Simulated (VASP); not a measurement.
# InAs: accuracy against cost in the smearing and plane-wave cutoff

How sensitive are energy, pressure and forces of InAs to the smearing and plane-wave cutoff? The atoms are off their equilibrium sites, so that forces can be compared too. The series runs use LDA. The smearing tried: ISMEAR = -1, SIGMA = 0.01; ISMEAR = -1, SIGMA = 0.05; ISMEAR = -1, SIGMA = 0.1; ISMEAR = -1, SIGMA = 0.2; ISMEAR = -1, SIGMA = 0.5; ISMEAR = 1, SIGMA = 0.01; ISMEAR = 1, SIGMA = 0.05; ISMEAR = 1, SIGMA = 0.1; ISMEAR = 1, SIGMA = 0.2; ISMEAR = 1, SIGMA = 0.5; ISMEAR = -5. The plane-wave cutoff tried: ENCUT = 140; ENCUT = 180; ENCUT = 220; ENCUT = 240; ENCUT = 280; ENCUT = 310; ENCUT = 380; ENCUT = 480. The atoms of the start are displaced at random from the sites of a F-43m cell.

Program: VASP 6.6.1. Level of theory: LDA; plane waves and PAW (In_d, As). Results are calculated unless marked as measured.

The database entry behind the starting cell differs from later determinations by our own check (about 0.4 % short), so it need not match the best structure at ambient conditions.

### Step 1. Set-up

It takes space group R3m (No. 160, trigonal). That holds within 0.01 Å; VASP, at its tighter tolerance, finds 1 operation. The conventional cell has a = 4.268 Å, b = 4.268 Å, c = 10.455 Å, α = 90.00°, β = 90.00°, γ = 120.00°. Nearest to In lie 4 As at 2.60 to 2.63 Å. As has 4 In at 2.60 to 2.63 Å nearest. Farther neighbours are not listed. That group holds within 0.01 Å; judged at 0.001 Å it is P1 (No. 1).

As a file:

```cif
data_structure
_symmetry_space_group_name_H-M 'R3m:H'
_symmetry_Int_Tables_number 160
_cell_length_a 4.2681
_cell_length_b 4.2681
_cell_length_c 10.4547
_cell_angle_alpha 90.000
_cell_angle_beta 90.000
_cell_angle_gamma 120.000
_cell_volume 164.93
loop_
_atom_site_label
_atom_site_type_symbol
_atom_site_symmetry_multiplicity
_atom_site_Wyckoff_symbol
_atom_site_fract_x
_atom_site_fract_y
_atom_site_fract_z
_atom_site_occupancy
In1 In 3 a 0.00000 0.00000 0.00473 1
As1 As 3 a 0.66667 0.33333 0.08609 1
```

### Step 2. Smearing: ISMEAR = -1, SIGMA = 0.01

With a gap, smearing should do nothing until its tail reaches across the gap. LDA, the lowest rung, knows the local density alone.

File INCAR:

```
SYSTEM = InAs
PREC = Accurate
ENCUT = 400
EDIFF = 1E-06
NELM = 100
ISMEAR = -1
SIGMA = 0.01
LREAL = .FALSE.
ALGO = Normal
GGA = CA
NBANDS = 15
LORBIT = 11
LWAVE = .FALSE.
LCHARG = .FALSE.
KPAR = 2
ISIF = 2
```

File POSCAR:

```
InAs
1.0
    0.0000000000      3.0180000000      3.0180000000
    3.0180000000      0.0000000000      3.0180000000
    3.0180000000      3.0180000000      0.0000000000
In As
1 1
Direct
    0.0064250000     -0.0047280000     -0.0040950000
    0.2592530000      0.2470640000      0.2471870000
```

File KPOINTS:

```
Automatic mesh
0
Gamma
7 7 7
0 0 0
```

PAW data sets: In_d and As (PBE family, release 64).

Started as:

```sh
$ mpirun -np 2 vasp_std
```

The program printed:

```text
[banner, memory and clock lines left out]
running    2 mpi-ranks, on    1 nodes
 distrk:  each k-point on    1 cores,    2 groups
 distr:  one band on    1 cores,    1 groups

 POSCAR found type information on POSCAR InAs
 POSCAR found :  2 types and       2 ions
|                                                                             |
|               ----> ADVICE to this user running VASP <----                  |
|                                                                             |
|     You enforced a specific xc type in the INCAR file but a different       |
|     [... a line on the potential file left out ...]
|     I HOPE YOU KNOW WHAT YOU ARE DOING!                                     |
|                                                                             |

 LDA part: xc-table for (Slater(with rela. corr.)+CA(PZ))
 , standard interpolation
 POSCAR, INCAR and KPOINTS ok, starting setup
 FFT: planning ... GRIDC
 FFT: planning ... GRID_SOFT
 FFT: planning ... GRID
 WAVECAR not read
 entering main loop
       N       E                     dE             d eps       ncg     rms          rms(c)
DAV:   1     0.104156687723E+03    0.10416E+03   -0.72377E+03  5203   0.107E+03
DAV:   2    -0.240983957888E+01   -0.10657E+03   -0.10245E+03  5580   0.275E+02
DAV:   3    -0.925977210997E+01   -0.68499E+01   -0.68146E+01  6630   0.747E+01
DAV:   4    -0.942734146767E+01   -0.16757E+00   -0.16753E+00  6251   0.131E+01
DAV:   5    -0.943497146286E+01   -0.76300E-02   -0.76299E-02  7620   0.235E+00    0.478E+00
DAV:   6    -0.910649755345E+01    0.32847E+00   -0.51540E-01  7915   0.146E+01    0.251E+00
DAV:   7    -0.906648372375E+01    0.40014E-01   -0.12479E-01  6938   0.392E+00    0.637E-01
DAV:   8    -0.906265528158E+01    0.38284E-02   -0.13907E-02  6920   0.137E+00    0.306E-01
DAV:   9    -0.906247949140E+01    0.17579E-03   -0.12066E-03  6409   0.296E-01    0.159E-01
DAV:  10    -0.906249759009E+01   -0.18099E-04   -0.10956E-04  8237   0.132E-01    0.835E-02
DAV:  11    -0.906249929503E+01   -0.17049E-05   -0.28964E-05  6448   0.111E-01    0.755E-02
DAV:  12    -0.906249804464E+01    0.12504E-05   -0.37855E-06  5818   0.240E-02    0.829E-03
DAV:  13    -0.906249802256E+01    0.22081E-07   -0.50584E-07  3742   0.426E-03
   1 F= -.90624980E+01 E0= -.90624859E+01  d E =-.242578E-04
```

Run time: 17 s. Hardware: 2 MPI ranks of Intel Xeon 6975P-C (Granite Rapids), shared host; peak memory 0.4 GiB.

The logs omit lines about the potential files and the build; timing stands in the text.

Parts of OUTCAR (step 2):

```text
ion  position               nearest neighbor table
   1  0.006  0.995  0.996-   2 2.60   2 2.61   2 2.61   2 2.63
   2  0.259  0.247  0.247-   1 2.60   1 2.61   1 2.61   1 2.63

  LATTYP: Found a face centered cubic cell.
 ALAT       =     6.0360000000

 Subroutine GETGRP returns: Found  1 space group operations
 (whereof  1 operations were pure point group operations)

The static configuration has the point symmetry C_1 .

 Found    172 irreducible k-points:

   k-points           NKPTS =    172   k-points in BZ     NKDIM =    172   number of bands    NBANDS=     15

   dimension x,y,z NGX =    28 NGY =   28 NGZ =   28
   dimension x,y,z NGXF=    56 NGYF=   56 NGZF=   56

   ENCUT  =  400.0 eV  29.40 Ry    5.42 a.u.   6.96  6.96  6.96*2*pi/ulx,y,z

   NELECT =      18.0000    total number of electrons

 k-points in reciprocal lattice and weights: Automatic mesh
   0.00000000  0.00000000  0.00000000       0.003
   0.14285714  0.00000000  0.00000000       0.006
   0.00000000  0.14285714  0.00000000       0.006
   0.00000000  0.00000000  0.14285714       0.006
   0.14285714  0.14285714  0.14285714       0.006
   0.28571429  0.00000000  0.00000000       0.006
   0.00000000  0.28571429  0.00000000       0.006
   0.00000000  0.00000000  0.28571429       0.006
   0.28571429  0.28571429  0.28571429       0.006
[...]
0.28571429  0.42857143 -0.28571429       0.006
   0.42857143 -0.28571429  0.14285714       0.006

 average (electrostatic) potential at core
       1 -96.4082       2 -49.3814

 E-fermi :   4.2924

 k-point     1 :       0.0000    0.0000    0.0000
  band No.  band energies     occupation
    ...
      5      -9.9254      2.00000
      6      -7.6769      2.00000
      7       3.9126      2.00000
      8       4.2483      1.97611
      9       4.2597      1.92677
     10       4.3222      0.09711
     11       8.0588      0.00000
     12       8.1067      0.00000
     13       8.1156      0.00000
     14      11.5665      0.00000
    ...

 k-point     2 :       0.1429    0.0000    0.0000
  band No.  band energies     occupation
    ...
      5      -9.9255      2.00000
      6      -7.4621      2.00000
      7       2.0249      2.00000
      8       4.0044      2.00000
      9       4.0644      2.00000
     10       5.3527      0.00000
     11       8.3293      0.00000
     12       8.4235      0.00000
     13       8.4767      0.00000
     14      12.5654      0.00000
    ...

 k-point     3 :       0.0000    0.1429    0.0000
  band No.  band energies     occupation
    ...
      5      -9.9255      2.00000
      6      -7.4623      2.00000
      7       2.0315      2.00000
      8       3.9987      2.00000
      9       4.0642      2.00000
     10       5.3509      0.00000
     11       8.3258      0.00000
     12       8.4225      0.00000
     13       8.4809      0.00000
     14      12.5647      0.00000
    ...

  Total        0.0048606      0.0047824      0.0049733     -0.1132733     -0.0742859     -0.1004435
  in kB        0.1416477      0.1393704      0.1449342     -3.3010359     -2.1648580     -2.9271479
  external PRESSURE =       0.1419841 kB  Pullay stress =       0.0000000 kB

  energy-cutoff  :      400.00
  volume of cell :       54.98
      direct lattice vectors                 reciprocal lattice vectors
     0.000000000  3.018000000  3.018000000    -0.165672631  0.165672631  0.165672631
     3.018000000  0.000000000  3.018000000     0.165672631 -0.165672631  0.165672631
     3.018000000  3.018000000  0.000000000     0.165672631  0.165672631 -0.165672631

 POSITION                                       TOTAL-FORCE (eV/Angst)
 -----------------------------------------------------------------------------------
      6.00937      3.02503      3.02312         0.062311      0.086365      0.098174
      1.49165      1.52844      1.52806        -0.062311     -0.086365     -0.098174
 -----------------------------------------------------------------------------------
    total drift:                                0.000953      0.000065      0.000059

  FREE ENERGIE OF THE ION-ELECTRON SYSTEM (eV)
  ---------------------------------------------------
  free  energy   TOTEN  =        -9.0624980226 eV

  energy  without entropy=       -9.0624737647  energy(sigma->0) =       -9.06248589

 total charge
# of ion       s       p       d       tot
------------------------------------------
    1        0.858   0.751   9.894  11.503
    2        1.231   1.566   0.023   2.819
--------------------------------------------------
tot          2.089   2.317   9.916  14.322

[... 3 further parts left out ...]
```

The gap is read on the k-mesh alone, so it is an upper bound where the band edges lie off the mesh. Spin-orbit coupling is off here; with elements this heavy it splits and shifts levels by tenths of an eV or more. The PAW data sets were made with PBE, though LDA sets exist; this is a small mismatch.

This step gave:

| Item | Value |
| --- | --- |
| SCF cycles | 13 |
| electrons | 18 |
| bands | 15 |
| irreducible k-points | 172 |
| symmetry operations | 1 |
| free energy (TOTEN) | -9.062 eV |
| Fermi energy | 4.292 eV |
| pressure | 0.01420 GPa |
| metallic | no |
| valence top at k | 0, 0, 0 |
| conduction bottom at k | 0, 0, 0 |
| least direct gap at k | 0, 0, 0 |
| gap on the k-mesh | 0.0625 eV |
| least direct gap on the k-mesh | 0.0625 eV |

The series starts at -4.5312 eV an atom and 0.01 GPa, after 13 cycles in 17 s. The entropy term T·S comes to 0.01 meV an atom in size.

### Step 3. Smearing: ISMEAR = -1, SIGMA = 0.05

Changes to INCAR since step 2:

```diff
@@ -6,3 +6,3 @@
 ISMEAR = -1
-SIGMA = 0.01
+SIGMA = 0.05
 LREAL = .FALSE.
```

POSCAR is that of step 2.

KPOINTS is that of step 2.

Started as:

```sh
$ mpirun -np 2 vasp_std
```

The program printed:

```text
[banner, memory and clock lines left out]
running    2 mpi-ranks, on    1 nodes
[...]
[... a notice as in an earlier step ...]

 LDA part: xc-table for (Slater(with rela. corr.)+CA(PZ))
 , standard interpolation
 POSCAR, INCAR and KPOINTS ok, starting setup
[...]
entering main loop
       N       E                     dE             d eps       ncg     rms          rms(c)
DAV:   1     0.104154709385E+03    0.10415E+03   -0.72377E+03  5203   0.107E+03
DAV:   2    -0.241016538270E+01   -0.10656E+03   -0.10246E+03  5580   0.275E+02
DAV:   3    -0.926021229907E+01   -0.68500E+01   -0.68146E+01  6630   0.747E+01
DAV:   4    -0.942777593290E+01   -0.16756E+00   -0.16752E+00  6251   0.131E+01
[...]
DAV:  11    -0.906284340918E+01   -0.17758E-05   -0.29423E-05  6441   0.112E-01    0.762E-02
DAV:  12    -0.906284206749E+01    0.13417E-05   -0.39316E-06  5825   0.245E-02    0.819E-03
DAV:  13    -0.906284204635E+01    0.21133E-07   -0.52120E-07  3749   0.431E-03
   1 F= -.90628420E+01 E0= -.90625309E+01  d E =-.622367E-03
```

The job ended after 18 s (2 MPI ranks; peak memory 0.4 GiB; 34 s of CPU time).

Parts of OUTCAR (step 3):

```text
  Total        0.0058952      0.0047767      0.0043445     -0.1101207     -0.0714431     -0.0974365
  in kB        0.1718003      0.1392025      0.1266097     -3.2091631     -2.0820131     -2.8395166
  external PRESSURE =       0.1458708 kB  Pullay stress =       0.0000000 kB

 POSITION                                       TOTAL-FORCE (eV/Angst)
 -----------------------------------------------------------------------------------
      6.00937      3.02503      3.02312         0.066676      0.090917      0.102900
      1.49165      1.52844      1.52806        -0.066676     -0.090917     -0.102900
 -----------------------------------------------------------------------------------
    total drift:                                0.000954      0.000066      0.000059

  FREE ENERGIE OF THE ION-ELECTRON SYSTEM (eV)
  ---------------------------------------------------
  free  energy   TOTEN  =        -9.0628420464 eV

  energy  without entropy=       -9.0622196794  energy(sigma->0) =       -9.06253086

[... 2 parts as in an earlier step ...]

[... 1 further part left out ...]
[key lines of the parts left out:]
E-fermi :   4.3199
```

Against the run before the energy at zero width moves by -0.02 meV an atom while the pressure stays within 0.01 GPa, after 13 cycles in 18 s. The entropy term T·S comes to 0.31 meV an atom in size.

### Step 4. Smearing: ISMEAR = -1, SIGMA = 0.1

Changes to INCAR since step 3:

```diff
@@ -6,3 +6,3 @@
 ISMEAR = -1
-SIGMA = 0.05
+SIGMA = 0.1
 LREAL = .FALSE.
```

POSCAR is that of step 3.

KPOINTS is that of step 3.

Started as:

```sh
$ mpirun -np 2 vasp_std
```

The program printed:

```text
[... set-up lines as in an earlier step ...]
 entering main loop
       N       E                     dE             d eps       ncg     rms          rms(c)
DAV:   1     0.104148724725E+03    0.10415E+03   -0.72377E+03  5203   0.107E+03
DAV:   2    -0.241073212614E+01   -0.10656E+03   -0.10248E+03  5580   0.275E+02
DAV:   3    -0.926113928266E+01   -0.68504E+01   -0.68139E+01  6630   0.747E+01
DAV:   4    -0.942868922489E+01   -0.16755E+00   -0.16751E+00  6251   0.131E+01
[...]
DAV:  11    -0.906371363456E+01   -0.18565E-05   -0.29788E-05  6455   0.113E-01    0.768E-02
DAV:  12    -0.906371220138E+01    0.14332E-05   -0.40570E-06  5804   0.248E-02    0.818E-03
DAV:  13    -0.906371218100E+01    0.20375E-07   -0.53431E-07  3770   0.436E-03
   1 F= -.90637122E+01 E0= -.90626177E+01  d E =-.218897E-02
```

Wall time 18 s (2 MPI ranks); peak memory 0.4 GiB.

Parts of OUTCAR (step 4):

```text
  Total        0.0068445      0.0056775      0.0052168     -0.1093573     -0.0709097     -0.0967493
  in kB        0.1994635      0.1654563      0.1520278     -3.1869176     -2.0664676     -2.8194906
  external PRESSURE =       0.1723159 kB  Pullay stress =       0.0000000 kB

 POSITION                                       TOTAL-FORCE (eV/Angst)
 -----------------------------------------------------------------------------------
      6.00937      3.02503      3.02312         0.067518      0.091980      0.104076
      1.49165      1.52844      1.52806        -0.067518     -0.091980     -0.104076
 -----------------------------------------------------------------------------------
    total drift:                                0.000954      0.000065      0.000058

  FREE ENERGIE OF THE ION-ELECTRON SYSTEM (eV)
  ---------------------------------------------------
  free  energy   TOTEN  =        -9.0637121810 eV

  energy  without entropy=       -9.0615232099  energy(sigma->0) =       -9.06261770

[... 2 parts as in an earlier step ...]

[... 1 further part left out ...]
[key lines of the parts left out:]
E-fermi :   4.4231
```

Against the run before the energy at zero width moves by -0.04 meV an atom while the pressure stays within 0.01 GPa, after 13 cycles in 18 s. The entropy term T·S comes to 1.09 meV an atom in size.

### Step 5. Smearing: ISMEAR = -1, SIGMA = 0.2

Changes to INCAR since step 4:

```diff
@@ -6,3 +6,3 @@
 ISMEAR = -1
-SIGMA = 0.1
+SIGMA = 0.2
 LREAL = .FALSE.
```

POSCAR is that of step 4.

KPOINTS is that of step 4.

Started as:

```sh
$ mpirun -np 2 vasp_std
```

The program printed:

```text
[... set-up lines as in an earlier step ...]
 entering main loop
       N       E                     dE             d eps       ncg     rms          rms(c)
DAV:   1     0.104125893877E+03    0.10413E+03   -0.72377E+03  5203   0.107E+03
DAV:   2    -0.241461653902E+01   -0.10654E+03   -0.10248E+03  5580   0.275E+02
DAV:   3    -0.926411021281E+01   -0.68495E+01   -0.68096E+01  6630   0.747E+01
DAV:   4    -0.943164517524E+01   -0.16753E+00   -0.16749E+00  6251   0.131E+01
[...]
DAV:  11    -0.906794538567E+01   -0.20215E-05   -0.30053E-05  6448   0.113E-01    0.775E-02
DAV:  12    -0.906794382416E+01    0.15615E-05   -0.42150E-06  5804   0.250E-02    0.807E-03
DAV:  13    -0.906794380415E+01    0.20010E-07   -0.54139E-07  3763   0.438E-03
   1 F= -.90679438E+01 E0= -.90602187E+01  d E =-.154502E-01
```

Run time: 18 s. Hardware: 2 MPI ranks; peak memory 0.41 GiB.

Parts of OUTCAR (step 5):

```text
  Total        0.0243958      0.0231953      0.0227144     -0.1105458     -0.0717155     -0.0978119
  in kB        0.7109496      0.6759635      0.6619493     -3.2215508     -2.0899514     -2.8504575
  external PRESSURE =       0.6829541 kB  Pullay stress =       0.0000000 kB

 POSITION                                       TOTAL-FORCE (eV/Angst)
 -----------------------------------------------------------------------------------
      6.00937      3.02503      3.02312         0.067296      0.091666      0.103718
      1.49165      1.52844      1.52806        -0.067296     -0.091666     -0.103718
 -----------------------------------------------------------------------------------
    total drift:                                0.000954      0.000064      0.000057

  FREE ENERGIE OF THE ION-ELECTRON SYSTEM (eV)
  ---------------------------------------------------
  free  energy   TOTEN  =        -9.0679438042 eV

  energy  without entropy=       -9.0524935677  energy(sigma->0) =       -9.06021869

[... 2 parts as in an earlier step ...]

[... 1 further part left out ...]
[key lines of the parts left out:]
E-fermi :   4.6098
```

Against the run before the energy at zero width moves by +1.20 meV an atom and the pressure by +0.05 GPa, after 13 cycles in 18 s. The entropy term T·S comes to 7.73 meV an atom in size.

### Step 6. Smearing: ISMEAR = -1, SIGMA = 0.5

Changes to INCAR since step 5:

```diff
@@ -6,3 +6,3 @@
 ISMEAR = -1
-SIGMA = 0.2
+SIGMA = 0.5
 LREAL = .FALSE.
```

POSCAR is that of step 5.

KPOINTS is that of step 5.

Started as:

```sh
$ mpirun -np 2 vasp_std
```

The program printed:

```text
[... set-up lines as in an earlier step ...]
 entering main loop
       N       E                     dE             d eps       ncg     rms          rms(c)
DAV:   1     0.103953110168E+03    0.10395E+03   -0.72377E+03  5203   0.107E+03
DAV:   2    -0.249714487563E+01   -0.10645E+03   -0.10244E+03  5580   0.275E+02
DAV:   3    -0.934259717426E+01   -0.68455E+01   -0.67976E+01  6630   0.746E+01
DAV:   4    -0.951002560916E+01   -0.16743E+00   -0.16738E+00  6251   0.131E+01
[...]
DAV:  11    -0.917229745519E+01   -0.14829E-05   -0.28904E-05  6525   0.111E-01    0.692E-02
DAV:  12    -0.917229600260E+01    0.14526E-05   -0.37634E-06  6112   0.255E-02    0.740E-03
DAV:  13    -0.917229599139E+01    0.11211E-07   -0.49288E-07  3581   0.418E-03
   1 F= -.91722960E+01 E0= -.89889238E+01  d E =-.366744E+00
```

Run time: 18 s. Hardware: 2 MPI ranks; peak memory 0.4 GiB; 35 s of CPU time.

From OUTCAR (step 6):

```text
  Total        0.3021364      0.3008894      0.3003825     -0.1191844     -0.0774627     -0.1054968
  in kB        8.8049292      8.7685912      8.7538176     -3.4733004     -2.2574370     -3.0744125
  external PRESSURE =       8.7757793 kB  Pullay stress =       0.0000000 kB

 POSITION                                       TOTAL-FORCE (eV/Angst)
 -----------------------------------------------------------------------------------
      6.00937      3.02503      3.02312         0.063459      0.086488      0.097883
      1.49165      1.52844      1.52806        -0.063459     -0.086488     -0.097883
 -----------------------------------------------------------------------------------
    total drift:                                0.000951      0.000062      0.000056

  FREE ENERGIE OF THE ION-ELECTRON SYSTEM (eV)
  ---------------------------------------------------
  free  energy   TOTEN  =        -9.1722959914 eV

  energy  without entropy=       -8.8055515576  energy(sigma->0) =       -8.98892377

[... 2 parts as in an earlier step ...]

[... 1 further part left out ...]
[key lines of the parts left out:]
E-fermi :   4.7100
```

Against the run before the energy at zero width moves by +35.65 meV an atom and the pressure by +0.81 GPa, after 13 cycles in 18 s. The entropy term T·S comes to 183.37 meV an atom in size.

(Part 1 of 3 ends here.)

[Lines on the potential files, build, host, timing and source positions are cut from VASP's logs without a mark.]

[Logs are printed without paths, hosts, clocks, repeated set-up lines and the standing remarks that a program may print on its own settings, such as how far it seeks lower states.]

[Hosts, paths, dates, database ids (printed as entryN), source tags and the programs' standing remarks are cut or masked in the printed files.]

[A measured line is paired with the nearest computed mode of its activity, which favours agreement.]

[In band tables of VASP the shares of atoms and orbitals are scaled to a sum of 1 inside the atoms' spheres.]
